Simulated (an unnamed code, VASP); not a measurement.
# PtS (Cooperite) in two plane-wave programs, part 2 of 2

Aim: how closely do two programs agree when they are given the same cell, functional and k mesh? The cell is taken from a series of runs on this material, whose earlier steps may have relaxed, scaled, displaced or heated it; both programs get it as it stands.

VASP 6.6.1 and the unnamed code.

So far: Starting point; VASP: relaxation of cell and atoms, PBEsol, spin-orbit coupling.

## Step 3: unnamed code: relaxation of cell and atoms, PBEsol, spin-orbit coupling

Level of this step: the unnamed code beside VASP: Kohn-Sham DFT, plane waves, PBEsol, spin-orbit coupling (unnamed code).

The unnamed code runs on its fully relativistic PAW (standard-fr) files.

The same cell, functional, mesh and smearing now go to the unnamed code, which takes its cutoff from its data sets.

The input, input.yaml:

```yaml
crystal:
  lattice:
    - [3.47, 0.0, 0.0]
    - [0.0, 3.47, 0.0]
    - [0.0, 0.0, 6.1]
  atoms:
    - { symbol: Pt, position: [0.0, 0.5, 0.0] }
    - { symbol: Pt, position: [0.5, 0.0, 0.5] }
    - { symbol: S, position: [0.0, 0.0, 0.25] }
    - { symbol: S, position: [0.0, 0.0, 0.75] }
kpoints:
  mp_grid: { grid: [8, 8, 6] }
hamiltonian:
  xc: pbesol
  pseudopotentials: { kind: paw_fr }
scf:
  occupations: { method: gaussian, width: 0.02 }
output:
  forces: true
  stress: true
  eigenvalues: true
magnetization:
  noncollinear: true
  spin_orbit: true
relax:
  adjacent_minimum: "off"
  f_tol: 0.005
  max_steps: 60
  cell: { stress_tol: 0.03 }
```

The run is started by

```
> dft run input.yaml --threads 4 --pin off --max-ram 8192MiB --backend cpu --events-out ev --progress --plain --runs-dir out
```

Numbers of over 12 decimals in the logs are rounded to 6 here.

The program printed:

```text
Engine: dft, x86_64-unknown-linux-gnu
Pseudopotentials: kind: paw_fr
Pseudopotential: Pt, paw_fr, valence charge 18, recommended cutoff 420 eV (normal), Pt.paw#standard-fr
Pseudopotential: S, paw_fr, valence charge 6, recommended cutoff 420 eV (normal), S.paw#standard-fr
Functional definition: PBEsol
  exchange = pbesol_x
  correlation = pbesol_c
non-collinear run that drives no moment, with spin-orbit: no starting moment large enough to seed its density (crystal.atoms[].spin), no starting occupations that ask for one, no magnetisation constraint and no magnetic field, so the semilocal B_xc is pinned to zero
Crystal: 4 atoms, lattice volume = 73.449 Å³
Basis set: ecut = 420 eV, 1417 PW (Γ), exchange–correlation on 48×48×90 points (8 copies of the dense FFT grid, shifted against one another)
Bands: 58, of which v1, the nominal top of the filled ones, is band 48 counted from 1 (47 counted from 0)
Symmetry: 16 space group operations + 16 with time reversal
Magnetic group: BNS 131.436 (UNI 1096), of the structure as read, at distance tolerance 4.2e-5 Å
k-points: 60 of 384
Projection manifold: j_resolved (fully-relativistic pseudo-atomic orbitals)
Non-local potential: Pt, projectors of the file, l = 0: 3, l = 1: 4, l = 2: 4, l = 3: 2
Non-local potential: S, projectors of the file, l = 0: 2, l = 1: 4, l = 2: 4
PAW form: soft (Blöchl's): semilocal exchange-correlation on the pseudo side does not see the compensation charge
PAW frozen core: Pt, regenerated for the run's functional, and the local potential with it (the file was generated under x = pbe(κ = 0.804, μ = 0.219515), c = pbe(β = 0.066725))
PAW frozen core: S, regenerated for the run's functional, and the local potential with it (the file was generated under x = pbe(κ = 0.804, μ = 0.219515), c = pbe(β = 0.066725))
PAW one-centre angular grid: Pt, 590 points (default); XC on 64 Gauss nodes
PAW one-centre angular grid: S, 110 points (default); XC on 64 Gauss nodes
Initial density: superposition of atomic densities (chi_scale 0.1, normalization cell, long waves kept (reshape's long-wave potential 0.00 eV rms))
Initial wavefunctions: pseudopotential atomic-orbital guess
Functional: x = pbesol(κ = 0.804, μ = 0.123457), c = pbesol(β = 0.046)
SCF iter   1: F=—  HF=-26607.730598 eV  |F-HF|=—  |Δ(HF+E_count)|=         —  Δρ=7.60e-2  dr2=2.40e0  dr2_m=0.00e0 (ungated)  ethr=3.10e-3  |M|=0.00e0 ∫|m|=0.00e0 μB  |m|>n=0.0e0 m-floor=0.0e0 τ_xc=0.0e0  β_m=0.30  ⟨swp⟩=7.0  Hψ=7808  notcnv=0
preconditioner: auto → none  [insulator: Δε(μ)=0.430 eV  Ē_g=8.860 eV  σ=0.020 eV  W_gap=1.00  n_scr=16 (ndim 8)  ℏωp=24.5 eV  f_vac=0.000  D(μ)=0.00/eV (n_scr^D=0)  ε∞_Penn≈8.7]
SCF iter   2: F=—  HF=-26607.200401 eV  |F-HF|=—  |Δ(HF+E_count)|=   5.30e-1  Δρ=4.19e-2  dr2=4.23e-1  dr2_m=0.00e0 (ungated)  ethr=3.10e-3  |M|=0.00e0 ∫|m|=0.00e0 μB  |m|>n=0.0e0 m-floor=0.0e0 τ_xc=0.0e0  β_m=0.34  ⟨swp⟩=2.1  Hψ=2969  notcnv=0  defer=250
SCF iter   3: F=—  HF=-26607.118881 eV  |F-HF|=—  |Δ(HF+E_count)|=   8.15e-2  Δρ=2.51e-2  dr2=1.37e-1  dr2_m=0.00e0 (ungated)  ethr=8.81e-4  |M|=0.00e0 ∫|m|=0.00e0 μB  |m|>n=0.0e0 m-floor=0.0e0 τ_xc=0.0e0  β_m=0.50  ⟨swp⟩=2.0  Hψ=1786  notcnv=0  defer=250
SCF iter   4: F=—  HF=-26607.088555 eV  |F-HF|=—  |Δ(HF+E_count)|=   3.03e-2  Δρ=2.42e-3  dr2=1.58e-3  dr2_m=0.00e0 (ungated)  ethr=2.85e-4  |M|=0.00e0 ∫|m|=0.00e0 μB  |m|>n=0.0e0 m-floor=0.0e0 τ_xc=0.0e0  β_m=0.54  ⟨swp⟩=3.0  Hψ=3009  notcnv=0  defer=252
SCF iter   5: F=—  HF=-26607.088280 eV  |F-HF|=—  |Δ(HF+E_count)|=   2.75e-4  Δρ=4.73e-4  dr2=5.31e-5  dr2_m=0.00e0 (ungated)  ethr=3.28e-6  |M|=0.00e0 ∫|m|=0.00e0 μB  |m|>n=0.0e0 m-floor=0.0e0 τ_xc=0.0e0  β_m=0.63  ⟨swp⟩=2.1  Hψ=3233  notcnv=0  defer=252
SCF iter   6: F=—  HF=-26607.088278 eV  |F-HF|=—  |Δ(HF+E_count)|=   2.10e-6  Δρ=5.06e-5  dr2=7.22e-7  dr2_m=0.00e0 (ungated)  ethr=1.11e-7  |M|=0.00e0 ∫|m|=0.00e0 μB  |m|>n=0.0e0 m-floor=0.0e0 τ_xc=0.0e0  β_m=0.80  ⟨swp⟩=3.0  Hψ=3223  notcnv=0  defer=252
SCF iter   7: F=-26607.088279 eV  HF=-26607.088279 eV  |F-HF|=4.41e-8  |Δ(HF+E_count)|=   3.34e-7  Δρ=1.15e-5  dr2=6.25e-8  dr2_m=0.00e0 (ungated)  ethr=2.08e-10  |M|=0.00e0 ∫|m|=0.00e0 μB  |m|>n=0.0e0 m-floor=0.0e0 τ_xc=0.0e0  ⟨swp⟩=9.5  Hψ=7564  notcnv=0
SCF 1 converged in 7 iterations: F = -26607.088279 eV  dr2 = 6.25e-8
  greatest PAW one-centre occupation: 1.000 electrons in one spin orbital (limit 2), on the Pt atom at site 1 (counted from 0), in its partial waves of l = 0
relax step   1: F+E_penalty+E_count = -26607.08827853 eV  Δ(F+E_penalty+E_count) = +0.000e0 eV  max|allowed force component| = 4.536e-29 eV/Å  Δτ_max = 0.0000 Å  P = -0.689 GPa  Ω = 73.449 Å³  (7 SCF iters, dr2 threshold 1.00e-7 eV, accepted)
[...]
relax step   3: F+E_penalty+E_count = -26607.08948314 eV  Δ(F+E_penalty+E_count) = -1.362e-5 eV  max|allowed force component| = 4.163e-17 eV/Å  Δτ_max = 0.0000 Å  P = +0.002 GPa  Ω = 73.222 Å³  energy of the carried Pulay correction = +7.674e-5 eV  (4 SCF iters, dr2 threshold 2.06e-8 eV, accepted)
[...]
relax step   4: F+E_penalty+E_count = -26607.08940500 eV  Δ(F+E_penalty+E_count) = +7.814e-5 eV  max|allowed force component| = 1.302e-28 eV/Å  Δτ_max = 0.0000 Å  P = +0.003 GPa  Ω = 73.222 Å³  stress off target by 4.77e-3 GPa  SCF on the basis re-selected at this cell (its energy is not comparable with the rows above)  (5 SCF iters)
basis re-selected at this cell: Δ(F+E_penalty+E_count) = +7.814e-5 eV, ΔP = +0.001 GPa vs the last step (what re-selecting the basis moved, of the pressure what is left beyond the Pulay correction that the steps carried, after the strain that the cell walked since its last selection, with what the two solves' SCF thresholds leave and, on support functions, any second-order correction that the steps lacked; it is no m [...]
SCF converged after 5 iterations
Magnetization: |M| = 0.0000 μB,  M = (+0.0000, +0.0000, +0.0000) μB
Absolute magnetization: 0.0000 μB (∫|m|)
  site 0: m = (+0.0000, +0.0000, +0.0000) μB, |m| = 0.0000 μB  (R = 0.95 Å)
  site 1: m = (+0.0000, +0.0000, +0.0000) μB, |m| = 0.0000 μB  (R = 0.95 Å)
  site 2: m = (+0.0000, +0.0000, +0.0000) μB, |m| = 0.0000 μB  (R = 0.95 Å)
  site 3: m = (+0.0000, +0.0000, +0.0000) μB, |m| = 0.0000 μB  (R = 0.95 Å)
Free energy (F): -26607.089405 eV
Harris-Foulkes:  -26607.089405 eV  (|F-HF|=1.09e-11)
Internal energy: -26607.089405 eV  (E = F + TS)
E sigma→0 (E₀):  -26607.089405 eV
Fermi energy:    12.937332 eV
--- Per-component energies (eV) ---
  E_band       = -591.202546
  E_kinetic    = 1495.156042
  E_local      = -4807.635866  (includes V_loc(G=0)·N_el)
  E_nonlocal   = 438.164891
  E_hartree    = 1824.377310
  E_xc         = -714.421168
  E_vxc        = -781.716531  (∫ρ·V_xc dr)
  E_paw        = -19853.165015  (= ΣΔE_a)
  E_vpaw       = -583.925982  (= ΣTr[D̂ρ^β])
  E_aug_tail   = 0.000295  (compensation charges beyond the density's cutoff)
  E_ewald      = -4990.274494
  E_core_change = 0.708601  (= ΣΔE_core)
  E_smearing   = -0.000000  (= −TS)
  E_closure    = 0.000000  (closes the sum)
  Σ components = -26607.089405   (vs F -26607.089405, Δ=0.00e0)
--- Forces (eV/Å), atoms counted from 1 ---
  atom   1  Pt    -0.00000000    -0.00000000     0.00000000
  atom   2  Pt     0.00000000    -0.00000000     0.00000000
  atom   3  S      0.00000000     0.00000000     0.00000000
  atom   4  S      0.00000000     0.00000000     0.00000000
  max |Σ_I F_I| component: 1.99e-28 eV/Å
--- Stress (GPa, compression-positive) ---
        0.004771       0.000000       0.000000
        0.000000       0.004771       0.000000
        0.000000       0.000000      -0.000568
  P = ⅓ Tr σ = 0.0030 GPa (0.030 kbar)
--- Band table (eV; the first three rows and the last of 60) ---
  k-point 0: bands = [... 44 lower, 10.9163, 10.9163, 11.0398, 11.0398, 15.8929, 15.8929, 16.2037, 16.2037, ... 6 higher]
  k-point 1: bands = [... 44 lower, 10.9198, 10.9198, 11.2208, 11.2208, 15.4018, 15.4018, 15.7222, 15.7222, ... 6 higher]
  k-point 2: bands = [... 44 lower, 11.6110, 11.6110, 11.9086, 11.9086, 14.4627, 14.4627, 14.7643, 14.7643, ... 6 higher]
  k-point 59: bands = [... 44 lower, 12.3686, 12.3686, 12.3686, 12.3686, 14.2901, 14.2901, 14.2901, 14.2901, ... 6 higher]
--- Relaxed structure (3 steps of the walk, 3 accepted, 1 SCFs on fresh bases) ---
  F+E_penalty+E_count = -26607.08940500 eV   max|allowed force component| = 1.302e-28 eV/Å   (the final SCF, on the basis selected at the relaxed cell)
  cell:  # Å, volume = 73.2222 Å³
    - [3.472253, 0, 0.0]
    - [0, 3.472253, 0.0]
    - [0.0, 0.0, 6.073237]
  atoms:
    - { symbol: Pt, position: [0, 0.500000, 0] }
    - { symbol: Pt, position: [0.500000, 0, 0.500000] }
    - { symbol: S, position: [0, 0, 0.250000] }
    - { symbol: S, position: [0, 0, 0.75] }
```

The job ended after 54 s (4 threads of Intel Xeon at 2.70GHz, shared host; peak memory 0.85 GiB).

## Step 4: Comparison

Known differences besides the potentials themselves: spin-orbit coupling enters by fully relativistic files in the unnamed code and inside the spheres in VASP; the data sets hold 48 valence electrons in the unnamed code (on its fully relativistic PAW (standard-fr) files) and 32 in VASP; the cutoff is 420 eV in the unnamed code and 500 eV in VASP; the unnamed code makes its cores anew for this functional, VASP keeps those of its PBE data sets; the unnamed code adds a Pulay correction to the stress that steers its cell, VASP none. Total energies have different zeros and are not compared.

The two programs side by side:

```
                                         quantity  unnamed  VASP  difference
                                      volume (Å³)   73.22  73.26     -0.06 %
edge a after relaxation, in the typed setting (Å)   3.472  3.473     -0.02 %
edge c after relaxation, in the typed setting (Å)   6.073  6.074     -0.02 %
```

## Step 5: Outcome

```json
{
  "difference in volume (relaxation of cell and atoms, PBEsol, spin-orbit coupling)": "-0.055 %"
}
```

In words: The difference in volume is -0.055 % (relaxation of cell and atoms, PBEsol, spin-orbit coupling), within the 1.2 % picked in this series as the mark of a large difference, as far as the stopping tolerances let one tell. The data sets hold unlike numbers of valence electrons (48 in the unnamed code and 32 in VASP), so part of the differences may come from the potentials. How closely two codes agree says nothing of how well the functional describes the real material.

[Lines on the potential files, build, host, timing and source positions are cut from VASP's logs without a mark.]

[Logs are printed without paths, hosts, clocks, repeated set-up lines and the standing remarks that a program may print on its own settings, such as how far it seeks lower states.]

[Hosts, paths, dates, database ids (printed as entryN), source tags and the programs' standing remarks are cut or masked in the printed files.]

[VASP runs that did not converge can be left out without a line of their own.]
